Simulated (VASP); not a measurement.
# K2ScInF6 (Fm-3m) in VASP: single point with r2SCAN

Aim: the single point of K2ScInF6 with r2SCAN.

Everything below comes from runs of VASP 6.6.1. Logs are shortened: lines on timing, memory, paths and dates and some standing lists are left out, and cuts for length are marked.

## Step 1: The crystal as given

The structure is cubic, space group Fm-3m (No. 225). Conventional cell: a = 9.253 Å, b = 9.253 Å, c = 9.253 Å, α = 90.00°, β = 90.00°, γ = 90.00°. Around K (site symmetry -43m) lie 12 F at 3.28 Å. Sc (site symmetry m-3m) has 6 F at 2.03 Å as nearest neighbours. In (site symmetry m-3m) is surrounded by 6 F at 2.59 Å. F (site symmetry 4mm) is surrounded by 1 Sc at 2.03 Å.

The cell comes from a database or a generator and needn't be the stable form of this composition.

## Step 2: Single point, r2SCAN

The input, POSCAR:

```
K2ScInF6
1.0
    0.0000000000      4.6267460000      4.6267460000
    4.6267460000      0.0000000000      4.6267460000
    4.6267460000      4.6267460000      0.0000000000
K Sc In F
2 1 1 6
Direct
    0.2500000000      0.2500000000      0.2500000000
    0.7500000000      0.7500000000      0.7500000000
    0.0000000000      0.0000000000      0.0000000000
    0.5000000000      0.5000000000      0.5000000000
    0.2198280000      0.2198280000      0.7801720000
    0.2198280000      0.7801720000      0.7801720000
    0.7801720000      0.7801720000      0.2198280000
    0.2198280000      0.7801720000      0.2198280000
    0.7801720000      0.2198280000      0.7801720000
    0.7801720000      0.2198280000      0.2198280000
```

The input, INCAR.step1:

```
SYSTEM = K2ScInF6
  ALGO = Normal
  EDIFF = 1E-4
  ENCUT = 520
  GGA = PE
  ISMEAR = 0
  LASPH = .TRUE.
  LCHARG = .FALSE.
  LREAL = .FALSE.
  LWAVE = .TRUE.
  NBANDS = 53
  NELM = 100
  PREC = Accurate
  SIGMA = 0.01
```

The input, INCAR.step2:

```
SYSTEM = K2ScInF6
  ALGO = Normal
  EDIFF = 1E-6
  ENCUT = 520
  ISIF = 2
  ISMEAR = 0
  ISTART = 1
  LASPH = .TRUE.
  LCHARG = .FALSE.
  LMIXTAU = .TRUE.
  LREAL = .FALSE.
  LWAVE = .FALSE.
  METAGGA = R2SCAN
  NBANDS = 53
  NELM = 100
  PREC = Accurate
  SIGMA = 0.01
```

The input, KPOINTS:

```
k-points
0
G
  3 3 3
  0 0 0
```

Potentials or basis: VASP PAW PBE potentials, release 64 (K_sv, Sc_sv, In_d, F).

Run with:

```console
$ cat potpaw_PBE.64/K_sv/POTCAR potpaw_PBE.64/Sc_sv/POTCAR potpaw_PBE.64/In_d/POTCAR potpaw_PBE.64/F/POTCAR > POTCAR
$ cp INCAR.step1 INCAR
$ mpirun -np 1 vasp_std > vasp.out
$ cp INCAR.step2 INCAR
$ mpirun -np 1 vasp_std > vasp.out
```

OUTCAR:

```text
SYSTEM = K2ScInF6
   EDIFF = 1E-6
   ENCUT = 520
   ISIF = 2
   ISMEAR = 0
   ISTART = 1
   LASPH = .TRUE.
   LREAL = .FALSE.
   METAGGA = R2SCAN
   NELM = 100
   PREC = Accurate

 ion  position               nearest neighbor table
   1  0.250  0.250  0.250-
   2  0.750  0.750  0.750-
   3  0.000  0.000  0.000-   5 2.03   6 2.03   7 2.03   8 2.03   9 2.03  10 2.03
   4  0.500  0.500  0.500-   5 2.59   6 2.59   7 2.59   8 2.59   9 2.59  10 2.59
   5  0.220  0.220  0.780-   3 2.03   4 2.59
   6  0.220  0.780  0.780-   3 2.03   4 2.59
   7  0.780  0.780  0.220-   3 2.03   4 2.59
   8  0.220  0.780  0.220-   3 2.03   4 2.59
   9  0.780  0.220  0.780-   3 2.03   4 2.59
  10  0.780  0.220  0.220-   3 2.03   4 2.59

  LATTYP: Found a face centered cubic cell.
 ALAT       =     9.2534920000

  Lattice vectors:

 A1 = (   0.0000000000,   4.6267460000,   4.6267460000)
 A2 = (   4.6267460000,   0.0000000000,   4.6267460000)
 A3 = (   4.6267460000,   4.6267460000,   0.0000000000)

Analysis of symmetry for initial positions (statically):
=====================================================================
 Subroutine PRICEL returns:
 Original cell was already a primitive cell.

 Routine SETGRP: Setting up the symmetry group for a
 face centered cubic supercell.

 Subroutine GETGRP returns: Found 48 space group operations
 (whereof 48 operations were pure point group operations)
 out of a pool of 48 trial point group operations.

The static configuration has the point symmetry O_h .

Analysis of symmetry for dynamics (positions and initial velocities):
=====================================================================
 Subroutine PRICEL returns:
 Original cell was already a primitive cell.

 Routine SETGRP: Setting up the symmetry group for a
 face centered cubic supercell.

 Subroutine GETGRP returns: Found 48 space group operations
 (whereof 48 operations were pure point group operations)
 out of a pool of 48 trial point group operations.

The dynamic configuration has the point symmetry O_h .

 Subroutine INISYM returns: Found 48 space group operations
 (whereof 48 operations are pure point group operations),
 and found     1 'primitive' translations

----------------------------------------------------------------------------------------

                                     Primitive cell

  volume of cell :     198.0875
[... 92 lines left out ...]
   POTIM  = 0.5000    time-step for ionic-motion
   TEBEG  =    0.0;   TEEND  =   0.0 temperature during run
   PSTRESS=    0.0 pullay stress
   NELECT =      84.0000    total number of electrons
   NUPDOWN=      -1.0000    fix difference up-down
   EMIN   =  10.00;   EMAX   =-10.00  energy-range for DOS
   EFERMI =   0.00;   METHOD = LEGACY
   ISMEAR =     0;   SIGMA  =   0.01  broadening in eV -4-tet -1-fermi 0-gaus
   EFERMI_NEDOS =   21; number of points for ismear=-14 and -15
   IALGO  =     38    algorithm
   IMIX   =      4    mixing-type and parameters
     AMIX     =   0.40;   BMIX     =  1.00
     AMIX_MAG =   1.60;   BMIX_MAG =  1.00
  volume/ion in A,a.u.               =      19.81       133.68
  Fermi-wavevector in a.u.,A,eV,Ry     =   1.229935  2.324241 20.582089  1.512741
  Thomas-Fermi vector in A             =   2.364803
   LORBIT       =      0    0 simple, 1 ext, 2 COOP (PROOUT), +10 PAW based schemes
   METAGGA = R2SCAN    functional components
   LHFCALC =     F    Hartree Fock is set to
   AEXX    =    0.0000 exact exchange contribution
   IVDW    =     0    specifies the selected vdW correction
   LEPSILON=     F    determine dielectric tensor
   LRPA    =     F    only Hartree local field effects (RPA)
 non-spin polarized calculation
 Gauss-broadening in eV      SIGMA  =   0.01
  energy-cutoff  :      520.00
  volume of cell :      198.09
 maximum number of plane-waves:      5365
 NGX is ok and might be reduce to    50
   NGX = 25   NGY = 25   NGZ = 25

 number of electron      84.0000023 magnetization

 Free energy of the ion-electron system (eV)
  ---------------------------------------------------
  ext. energy  EPLUGINS =         0.00000000
  ---------------------------------------------------
  free energy    TOTEN  =       -96.59650520 eV

  energy without entropy =      -96.59650520  energy(sigma->0) =      -96.59650520

 E-fermi :   0.4459     XC(G=0):  -8.6219

 val. band max:        0.2517196853   @ k =   0.3333   0.0000   0.0000
 cond. band min:       4.3398731757   @ k =   0.3333   0.0000   0.0000
 fundamental gap:      4.0881534904
 Fermi energy:         0.4459363364

 k-point     1 :       0.0000    0.0000    0.0000
  band No.  band energies     occupation
      1     -50.3675      2.00000
      2     -30.8194      2.00000
      3     -30.8143      2.00000
      4     -28.3130      2.00000
      5     -28.3130      2.00000
      6     -28.3129      2.00000
[... 213 lines left out ...]
     52       7.6693      0.00000
     53       7.7105      0.00000

------------------------ aborting loop because EDIFF is reached ----------------------------------------

  FORCE on cell =-STRESS in cart. coord.  units (eV):
  Direction    XX          YY          ZZ          XY          YZ          ZX
  --------------------------------------------------------------------------------------
  -------------------------------------------------------------------------------------
  Total       -2.3954194     -2.3954194     -2.3954194      0.0000000     -0.0000000      0.0000000
  in kB      -19.3747082    -19.3747082    -19.3747082      0.0000000     -0.0000000      0.0000000
  external PRESSURE =     -19.3747082 kB  Pullay stress =       0.0000000 kB

 VOLUME and BASIS-vectors are now :
 -----------------------------------------------------------------------------
  energy-cutoff  :      520.00
  volume of cell :      198.09
      direct lattice vectors                 reciprocal lattice vectors
     0.000000000  4.626746000  4.626746000    -0.108067311  0.108067311  0.108067311
     4.626746000  0.000000000  4.626746000     0.108067311 -0.108067311  0.108067311
     4.626746000  4.626746000  0.000000000     0.108067311  0.108067311 -0.108067311

 POSITION                                       TOTAL-FORCE (eV/Angst)
 -----------------------------------------------------------------------------------
      2.31337      2.31337      2.31337        -0.000000      0.000000     -0.000000
      6.94012      6.94012      6.94012        -0.000000      0.000000     -0.000000
      0.00000      0.00000      0.00000        -0.000000      0.000000     -0.000000
      4.62675      4.62675      4.62675        -0.000000      0.000000     -0.000000
      4.62675      4.62675      2.03418        -0.000000      0.000000     -0.098158
      7.21932      4.62675      4.62675         0.098158      0.000000     -0.000000
      4.62675      4.62675      7.21932        -0.000000      0.000000      0.098158
      4.62675      2.03418      4.62675        -0.000000     -0.098158     -0.000000
      4.62675      7.21932      4.62675        -0.000000      0.098158     -0.000000
      2.03418      4.62675      4.62675        -0.098158      0.000000     -0.000000
 -----------------------------------------------------------------------------------
    total drift:                                0.000000      0.000000      0.000000

  FREE ENERGIE OF THE ION-ELECTRON SYSTEM (eV)
  ---------------------------------------------------
  free  energy   TOTEN  =       -96.5965052045 eV

  energy  without entropy=      -96.5965052045  energy(sigma->0) =      -96.59650520
```

OUTCAR.step1:

```text
SYSTEM = K2ScInF6
   EDIFF = 1E-4
   ENCUT = 520
   GGA = PE
   ISMEAR = 0
   LASPH = .TRUE.
   LREAL = .FALSE.
   NELM = 100
[... 453 lines left out ...]
      4.62675      2.03418      4.62675         0.000000      0.011922      0.000000
      4.62675      7.21932      4.62675         0.000000     -0.011922      0.000000
      2.03418      4.62675      4.62675         0.011922     -0.000000      0.000000
 -----------------------------------------------------------------------------------
    total drift:                                0.000000      0.000000      0.000000

  FREE ENERGIE OF THE ION-ELECTRON SYSTEM (eV)
  ---------------------------------------------------
  free  energy   TOTEN  =       -51.8672060860 eV

  energy  without entropy=      -51.8672060860  energy(sigma->0) =      -51.86720609
```

OSZICAR.step1:

```text
N       E                     dE             d eps       ncg     rms          rms(c)
DAV:   1     0.120939552368E+04    0.12094E+04   -0.38666E+04   424   0.165E+03
DAV:   2     0.124262112968E+03   -0.10851E+04   -0.10537E+04   488   0.508E+02
DAV:   3    -0.475571991206E+02   -0.17182E+03   -0.16915E+03   516   0.216E+02
DAV:   4    -0.594250485535E+02   -0.11868E+02   -0.11822E+02   680   0.637E+01
DAV:   5    -0.597753377486E+02   -0.35029E+00   -0.34966E+00   648   0.867E+00    0.188E+01
DAV:   6    -0.519510751519E+02    0.78243E+01   -0.31966E+01   664   0.377E+01    0.842E+00
DAV:   7    -0.519779974289E+02   -0.26922E-01   -0.29225E+00   595   0.741E+00    0.490E+00
DAV:   8    -0.518786390459E+02    0.99358E-01   -0.32389E-01   640   0.402E+00    0.131E+00
DAV:   9    -0.518648938843E+02    0.13745E-01   -0.66646E-02   707   0.156E+00    0.387E-01
DAV:  10    -0.518672075851E+02   -0.23137E-02   -0.16452E-02   632   0.102E+00    0.215E-01
DAV:  11    -0.518673608598E+02   -0.15327E-03   -0.50029E-03   587   0.598E-01    0.162E-01
DAV:  12    -0.518671992163E+02    0.16164E-03   -0.11552E-03   576   0.285E-01    0.339E-02
DAV:  13    -0.518672060860E+02   -0.68697E-05   -0.15687E-04   406   0.846E-02
   1 F= -.51867206E+02 E0= -.51867206E+02  d E =-.242693-149
```

It took 3.3 min on 1 thread of Intel Xeon Platinum 8375C at 2.90GHz (Ice Lake), shared host; peak memory 0.41 GiB.

What came out:

- Free energy: -96.5965 eV
- Pressure: -1.9 GPa
- Largest force: 0.098 eV/Å
- Band gap on the k mesh: 4.09 eV, direct

Forces on the atoms (eV/Å):
```
K    0.000  0.000  0.000
K    0.000  0.000  0.000
Sc   0.000  0.000  0.000
In   0.000  0.000  0.000
F    0.000  0.000 -0.098
F    0.098  0.000  0.000
F    0.000  0.000  0.098
F    0.000 -0.098  0.000
F    0.000  0.098  0.000
F   -0.098  0.000  0.000
```

Caveat: the PAW data sets were made with another functional, which shifts forces and pressure a little; spin-orbit coupling is left out, which moves the levels of the heavy elements; an odd mesh through Γ misses points on the zone boundary, where band edges often lie.
